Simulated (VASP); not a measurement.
# Ba2N: accuracy against cost in the precision settings and smearing, part 3 of 4

Aim: find what the precision settings and smearing change for Ba2N, and what they cost. The series runs use LDA. The start is a cell from a database of measured crystal structures.

VASP 6.6.1; LDA; plane waves and PAW (Ba_sv, N).

Still holding for the runs below: This run has no spin polarisation. Its electron count is odd, so without a moment it is a metal by construction. The k-mesh is coarse for a metal.

So far. Step 14 (Smearing: ISMEAR = -1, SIGMA = 0.2): Against the run before the energy at zero width moves by -1.64 meV an atom and the pressure by +0.02 GPa, after 15 cycles in 10 s. The entropy term T·S comes to 73.03 meV an atom in size.

### 15. Smearing: ISMEAR = -1, SIGMA = 0.5

INCAR

```
SYSTEM = Ba2N
PREC = Accurate
ENCUT = 520
EDIFF = 1E-06
NELM = 100
ISMEAR = -1
SIGMA = 0.5
LREAL = .FALSE.
ALGO = Normal
GGA = CA
NBANDS = 18
LORBIT = 11
LWAVE = .FALSE.
LCHARG = .FALSE.
KPAR = 4
ISIF = 2
```

POSCAR

```
Ba2N
1.0
   -4.0290000000      0.0000000000      0.0000000000
    2.0145000000     -3.4892163519      0.0000000000
    2.0145000000      1.1630721173      7.4750000000
Ba N
2 1
Direct
    0.5329400000      0.2664700000      0.7994100000
    0.4670600000      0.7335300000      0.2005900000
    0.0000000000      0.0000000000      0.0000000000
```

KPOINTS

```
Automatic mesh
0
Gamma
7 7 7
0 0 0
```

PAW data sets: Ba_sv and N (PBE family, release 64).

Run with:

```
mpirun -np 4 vasp_std
```

Output:

```text
[... set-up lines as in an earlier step ...]
 entering main loop
       N       E                     dE             d eps       ncg     rms          rms(c)
DAV:   1     0.165301171596E+03    0.16530E+03   -0.10726E+04  1584   0.117E+03
DAV:   2    -0.888413985566E+01   -0.17419E+03   -0.17023E+03  2180   0.232E+02
DAV:   3    -0.213886394696E+02   -0.12504E+02   -0.12401E+02  2082   0.674E+01
DAV:   4    -0.218016693365E+02   -0.41303E+00   -0.41010E+00  2544   0.102E+01
[...]
DAV:  13    -0.158989853318E+02    0.29760E-04   -0.34251E-04  1898   0.725E-02    0.821E-03
DAV:  14    -0.158989833526E+02    0.19791E-05   -0.33559E-05  1894   0.242E-02    0.347E-03
DAV:  15    -0.158989840375E+02   -0.68484E-06   -0.74548E-06  1460   0.575E-03
   1 F= -.15898984E+02 E0= -.15105821E+02  d E =-.158633E+01
```

It took 9.8 s on 4 MPI ranks of Intel Xeon 6975P-C (Granite Rapids), shared host; peak memory 0.9 GiB.

From OUTCAR (step 15):

```text
  Total       -1.1058242     -1.1058242     -1.0099240      0.0000000     -0.0000000      0.0000000
  in kB      -16.8601064    -16.8601064    -15.3979508      0.0000000     -0.0000000      0.0000000
  external PRESSURE =     -16.3727212 kB  Pullay stress =       0.0000000 kB

 POSITION                                       TOTAL-FORCE (eV/Angst)
 -----------------------------------------------------------------------------------
      0.00000      0.00000      5.97559         0.000000      0.000000      0.190818
      0.00000     -2.32614      1.49941         0.000000     -0.000000     -0.190818
      0.00000      0.00000      0.00000        -0.000000      0.000000      0.000000
 -----------------------------------------------------------------------------------
    total drift:                               -0.000000     -0.000000     -0.000000

  FREE ENERGIE OF THE ION-ELECTRON SYSTEM (eV)
  ---------------------------------------------------
  free  energy   TOTEN  =       -15.8989840375 eV

  energy  without entropy=      -14.3126573231  energy(sigma->0) =      -15.10582068

[... 2 parts as in an earlier step ...]

[... 1 further part left out ...]
[key lines of the parts left out:]
E-fermi :   2.1178
```

Against the run before the energy at zero width moves by +21.37 meV an atom and the pressure by +0.60 GPa, after 15 cycles in 9.8 s. The entropy term T·S comes to 528.78 meV an atom in size.

### 16. Smearing: ISMEAR = 2, SIGMA = 0.01

Edit INCAR of step 15 so:

```diff
@@ -5,4 +5,4 @@
 NELM = 100
-ISMEAR = -1
-SIGMA = 0.5
+ISMEAR = 2
+SIGMA = 0.01
 LREAL = .FALSE.
```

POSCAR is that of step 15.

KPOINTS is that of step 15.

Run with:

```
mpirun -np 4 vasp_std
```

Output:

```text
[... set-up lines as in an earlier step ...]
 entering main loop
       N       E                     dE             d eps       ncg     rms          rms(c)
DAV:   1     0.165797822595E+03    0.16580E+03   -0.10726E+04  1584   0.117E+03
DAV:   2    -0.822919470036E+01   -0.17403E+03   -0.17050E+03  2180   0.232E+02
DAV:   3    -0.206589513861E+02   -0.12430E+02   -0.12323E+02  2082   0.673E+01
DAV:   4    -0.210650169651E+02   -0.40607E+00   -0.40099E+00  2544   0.101E+01
[...]
DAV:  12    -0.151614979054E+02    0.49677E-04   -0.67192E-04  1958   0.154E-01    0.320E-02
DAV:  13    -0.151614938004E+02    0.41049E-05   -0.14767E-04  2134   0.475E-02    0.952E-03
DAV:  14    -0.151614934171E+02    0.38329E-06   -0.73257E-06  1766   0.145E-02
   1 F= -.15161493E+02 E0= -.15161476E+02  d E =-.681287E-04
```

Run time: 12 s. Hardware: 4 MPI ranks; peak memory 0.92 GiB.

OUTCAR, selected parts (step 16):

```text
  Total       -1.7885500     -1.7885500     -1.1109075      0.0000000     -0.0000000      0.0000000
  in kB      -27.2693829    -27.2693829    -16.9376102      0.0000000     -0.0000000      0.0000000
  external PRESSURE =     -23.8254586 kB  Pullay stress =       0.0000000 kB

 POSITION                                       TOTAL-FORCE (eV/Angst)
 -----------------------------------------------------------------------------------
      0.00000      0.00000      5.97559        -0.000000     -0.000000      0.335283
      0.00000     -2.32614      1.49941         0.000000     -0.000000     -0.335283
      0.00000      0.00000      0.00000        -0.000000      0.000000      0.000000
 -----------------------------------------------------------------------------------
    total drift:                               -0.000000     -0.000000     -0.000000

  FREE ENERGIE OF THE ION-ELECTRON SYSTEM (eV)
  ---------------------------------------------------
  free  energy   TOTEN  =       -15.1614934171 eV

  energy  without entropy=      -15.1614252884  energy(sigma->0) =      -15.16147638

[... 2 parts as in an earlier step ...]

[... 1 further part left out ...]
[key lines of the parts left out:]
E-fermi :   2.4166
```

Against the first of the series the energy at zero width moves by +0.08 meV an atom and the pressure by -0.03 GPa, after 14 cycles in 12 s. The entropy term T·S comes to 0.02 meV an atom in size.

### 17. Smearing: ISMEAR = 2, SIGMA = 0.05

Edit INCAR of step 16 so:

```diff
@@ -6,3 +6,3 @@
 ISMEAR = 2
-SIGMA = 0.01
+SIGMA = 0.05
 LREAL = .FALSE.
```

POSCAR is that of step 16.

KPOINTS is that of step 16.

Run with:

```
mpirun -np 4 vasp_std
```

Output:

```text
[... set-up lines as in an earlier step ...]
 entering main loop
       N       E                     dE             d eps       ncg     rms          rms(c)
DAV:   1     0.165797794053E+03    0.16580E+03   -0.10726E+04  1584   0.117E+03
DAV:   2    -0.822955174567E+01   -0.17403E+03   -0.17050E+03  2180   0.232E+02
DAV:   3    -0.206594839852E+02   -0.12430E+02   -0.12323E+02  2082   0.673E+01
DAV:   4    -0.210657723497E+02   -0.40629E+00   -0.40124E+00  2544   0.101E+01
[...]
DAV:  12    -0.151618734080E+02    0.13509E-04   -0.68981E-04  1934   0.156E-01    0.193E-02
DAV:  13    -0.151618782526E+02   -0.48446E-05   -0.29330E-05  2092   0.313E-02    0.676E-03
DAV:  14    -0.151618782619E+02   -0.93605E-08   -0.44761E-06  1892   0.115E-02
   1 F= -.15161878E+02 E0= -.15161777E+02  d E =-.404087E-03
```

It took 10 s on 4 MPI ranks; peak memory 0.91 GiB.

Parts of OUTCAR (step 17):

```text
  Total       -1.7763545     -1.7763545     -1.1042577      0.0000000      0.0000000      0.0000000
  in kB      -27.0834424    -27.0834424    -16.8362228      0.0000000      0.0000000      0.0000000
  external PRESSURE =     -23.6677025 kB  Pullay stress =       0.0000000 kB

 POSITION                                       TOTAL-FORCE (eV/Angst)
 -----------------------------------------------------------------------------------
      0.00000      0.00000      5.97559        -0.000000     -0.000000      0.333851
      0.00000     -2.32614      1.49941        -0.000000      0.000000     -0.333851
      0.00000      0.00000      0.00000         0.000000      0.000000     -0.000000
 -----------------------------------------------------------------------------------
    total drift:                               -0.000000     -0.000000     -0.000000

  FREE ENERGIE OF THE ION-ELECTRON SYSTEM (eV)
  ---------------------------------------------------
  free  energy   TOTEN  =       -15.1618782619 eV

  energy  without entropy=      -15.1614741748  energy(sigma->0) =      -15.16177724

[... 2 parts as in an earlier step ...]

[... 1 further part left out ...]
[key lines of the parts left out:]
E-fermi :   2.4119
```

Against the run before the energy at zero width moves by -0.10 meV an atom and the pressure by +0.02 GPa, after 14 cycles in 10 s. The entropy term T·S comes to 0.13 meV an atom in size.

### 18. Smearing: ISMEAR = 2, SIGMA = 0.1

Edit INCAR of step 17 so:

```diff
@@ -6,3 +6,3 @@
 ISMEAR = 2
-SIGMA = 0.05
+SIGMA = 0.1
 LREAL = .FALSE.
```

POSCAR is that of step 17.

KPOINTS is that of step 17.

Run with:

```
mpirun -np 4 vasp_std
```

Output:

```text
[... set-up lines as in an earlier step ...]
 entering main loop
       N       E                     dE             d eps       ncg     rms          rms(c)
DAV:   1     0.165797906637E+03    0.16580E+03   -0.10726E+04  1584   0.117E+03
DAV:   2    -0.822991102441E+01   -0.17403E+03   -0.17052E+03  2180   0.232E+02
DAV:   3    -0.206602092339E+02   -0.12430E+02   -0.12319E+02  2082   0.673E+01
DAV:   4    -0.210665690828E+02   -0.40636E+00   -0.40262E+00  2544   0.101E+01
[...]
DAV:  12    -0.151619424082E+02   -0.64078E-06   -0.60764E-04  1930   0.152E-01    0.185E-02
DAV:  13    -0.151619433928E+02   -0.98469E-06   -0.40647E-05  2112   0.334E-02    0.611E-03
DAV:  14    -0.151619437932E+02   -0.40040E-06   -0.39448E-06  1818   0.116E-02
   1 F= -.15161944E+02 E0= -.15162091E+02  d E =0.588148E-03
```

It took 11 s on 4 MPI ranks; peak memory 0.92 GiB.

Parts of OUTCAR (step 18):

```text
  Total       -1.7566967     -1.7566967     -1.0761472      0.0000000      0.0000000      0.0000000
  in kB      -26.7837273    -26.7837273    -16.4076316      0.0000000      0.0000000      0.0000000
  external PRESSURE =     -23.3250287 kB  Pullay stress =       0.0000000 kB

 POSITION                                       TOTAL-FORCE (eV/Angst)
 -----------------------------------------------------------------------------------
      0.00000      0.00000      5.97559         0.000000      0.000000      0.321931
      0.00000     -2.32614      1.49941        -0.000000      0.000000     -0.321931
      0.00000      0.00000      0.00000         0.000000     -0.000000      0.000000
 -----------------------------------------------------------------------------------
    total drift:                               -0.000000     -0.000000     -0.000000

  FREE ENERGIE OF THE ION-ELECTRON SYSTEM (eV)
  ---------------------------------------------------
  free  energy   TOTEN  =       -15.1619437932 eV

  energy  without entropy=      -15.1625319407  energy(sigma->0) =      -15.16209083

[... 2 parts as in an earlier step ...]

[... 1 further part left out ...]
[key lines of the parts left out:]
E-fermi :   2.4127
```

Against the run before the energy at zero width moves by -0.10 meV an atom and the pressure by +0.03 GPa, after 14 cycles in 11 s. The entropy term T·S comes to 0.20 meV an atom in size.

### 19. Smearing: ISMEAR = 2, SIGMA = 0.2

Edit INCAR of step 18 so:

```diff
@@ -6,3 +6,3 @@
 ISMEAR = 2
-SIGMA = 0.1
+SIGMA = 0.2
 LREAL = .FALSE.
```

POSCAR is that of step 18.

KPOINTS is that of step 18.

Run with:

```
mpirun -np 4 vasp_std
```

Output:

```text
[... set-up lines as in an earlier step ...]
 entering main loop
       N       E                     dE             d eps       ncg     rms          rms(c)
DAV:   1     0.165798179198E+03    0.16580E+03   -0.10726E+04  1584   0.117E+03
DAV:   2    -0.823193014725E+01   -0.17403E+03   -0.17050E+03  2180   0.232E+02
DAV:   3    -0.206616832660E+02   -0.12430E+02   -0.12317E+02  2082   0.673E+01
DAV:   4    -0.210678512266E+02   -0.40617E+00   -0.40393E+00  2544   0.101E+01
[...]
DAV:  13    -0.151618859914E+02   -0.70528E-05   -0.50050E-05  2054   0.360E-02    0.740E-03
DAV:  14    -0.151618838714E+02    0.21200E-05   -0.10739E-05  1832   0.167E-02    0.319E-03
DAV:  15    -0.151618839399E+02   -0.68507E-07   -0.25974E-06  1424   0.668E-03
   1 F= -.15161884E+02 E0= -.15161248E+02  d E =-.254324E-02
```

Run time: 12 s. Hardware: 4 MPI ranks; peak memory 0.92 GiB.

OUTCAR, selected parts (step 19):

```text
  Total       -1.7121510     -1.7121510     -1.0654216      0.0000000      0.0000000      0.0000000
  in kB      -26.1045540    -26.1045540    -16.2441021      0.0000000      0.0000000      0.0000000
  external PRESSURE =     -22.8177367 kB  Pullay stress =       0.0000000 kB

 POSITION                                       TOTAL-FORCE (eV/Angst)
 -----------------------------------------------------------------------------------
      0.00000      0.00000      5.97559         0.000000     -0.000000      0.320738
      0.00000     -2.32614      1.49941        -0.000000      0.000000     -0.320738
      0.00000      0.00000      0.00000        -0.000000     -0.000000      0.000000
 -----------------------------------------------------------------------------------
    total drift:                               -0.000000     -0.000000     -0.000000

  FREE ENERGIE OF THE ION-ELECTRON SYSTEM (eV)
  ---------------------------------------------------
  free  energy   TOTEN  =       -15.1618839399 eV

  energy  without entropy=      -15.1593407043  energy(sigma->0) =      -15.16124813

[... 2 parts as in an earlier step ...]

[... 1 further part left out ...]
[key lines of the parts left out:]
E-fermi :   2.3953
```

Against the run before the energy at zero width moves by +0.28 meV an atom and the pressure by +0.05 GPa, after 15 cycles in 12 s. The entropy term T·S comes to 0.85 meV an atom in size.

### 20. Smearing: ISMEAR = 2, SIGMA = 0.5

Edit INCAR of step 19 so:

```diff
@@ -6,3 +6,3 @@
 ISMEAR = 2
-SIGMA = 0.2
+SIGMA = 0.5
 LREAL = .FALSE.
```

POSCAR is that of step 19.

KPOINTS is that of step 19.

Run with:

```
mpirun -np 4 vasp_std
```

Output:

```text
[... set-up lines as in an earlier step ...]
 entering main loop
       N       E                     dE             d eps       ncg     rms          rms(c)
DAV:   1     0.165801239794E+03    0.16580E+03   -0.10726E+04  1584   0.117E+03
DAV:   2    -0.824242531762E+01   -0.17404E+03   -0.17048E+03  2180   0.232E+02
DAV:   3    -0.206755889770E+02   -0.12433E+02   -0.12327E+02  2082   0.673E+01
DAV:   4    -0.210800870608E+02   -0.40450E+00   -0.40258E+00  2544   0.101E+01
[...]
DAV:  12    -0.151672754698E+02    0.15558E-03   -0.15640E-03  1912   0.178E-01    0.117E-02
DAV:  13    -0.151672785626E+02   -0.30928E-05   -0.69463E-05  1976   0.444E-02    0.459E-03
DAV:  14    -0.151672790103E+02   -0.44772E-06   -0.59886E-06  2008   0.132E-02
   1 F= -.15167279E+02 E0= -.15167021E+02  d E =-.103148E-02
```

Wall time 15 s (4 MPI ranks); peak memory 0.9 GiB.

OUTCAR, selected parts (step 20):

```text
  Total       -1.6755700     -1.6755700     -1.1142185     -0.0000000     -0.0000000      0.0000000
  in kB      -25.5468163    -25.5468163    -16.9880912     -0.0000000     -0.0000000      0.0000000
  external PRESSURE =     -22.6939079 kB  Pullay stress =       0.0000000 kB

 POSITION                                       TOTAL-FORCE (eV/Angst)
 -----------------------------------------------------------------------------------
      0.00000      0.00000      5.97559         0.000000      0.000000      0.321515
      0.00000     -2.32614      1.49941        -0.000000     -0.000000     -0.321515
      0.00000      0.00000      0.00000         0.000000     -0.000000      0.000000
 -----------------------------------------------------------------------------------
    total drift:                               -0.000000     -0.000000     -0.000000

  FREE ENERGIE OF THE ION-ELECTRON SYSTEM (eV)
  ---------------------------------------------------
  free  energy   TOTEN  =       -15.1672790103 eV

  energy  without entropy=      -15.1662475336  energy(sigma->0) =      -15.16702114

[... 2 parts as in an earlier step ...]

[... 1 further part left out ...]
[key lines of the parts left out:]
E-fermi :   2.3679
```

Against the run before the energy at zero width moves by -1.92 meV an atom and the pressure by +0.01 GPa, after 14 cycles in 15 s. The entropy term T·S comes to 0.34 meV an atom in size.

(Part 3 of 4 ends here.)

[Lines on the potential files, build, host, timing and source positions are cut from VASP's logs without a mark.]

[Logs are printed without paths, hosts, clocks, repeated set-up lines and the standing remarks that a program may print on its own settings, such as how far it seeks lower states.]

[Hosts, paths, dates, database ids (printed as entryN), source tags and the programs' standing remarks are cut or masked in the printed files.]

[A measured line is paired with the nearest computed mode of its activity, which favours agreement.]

[In band tables of VASP the shares of atoms and orbitals are scaled to a sum of 1 inside the atoms' spheres.]
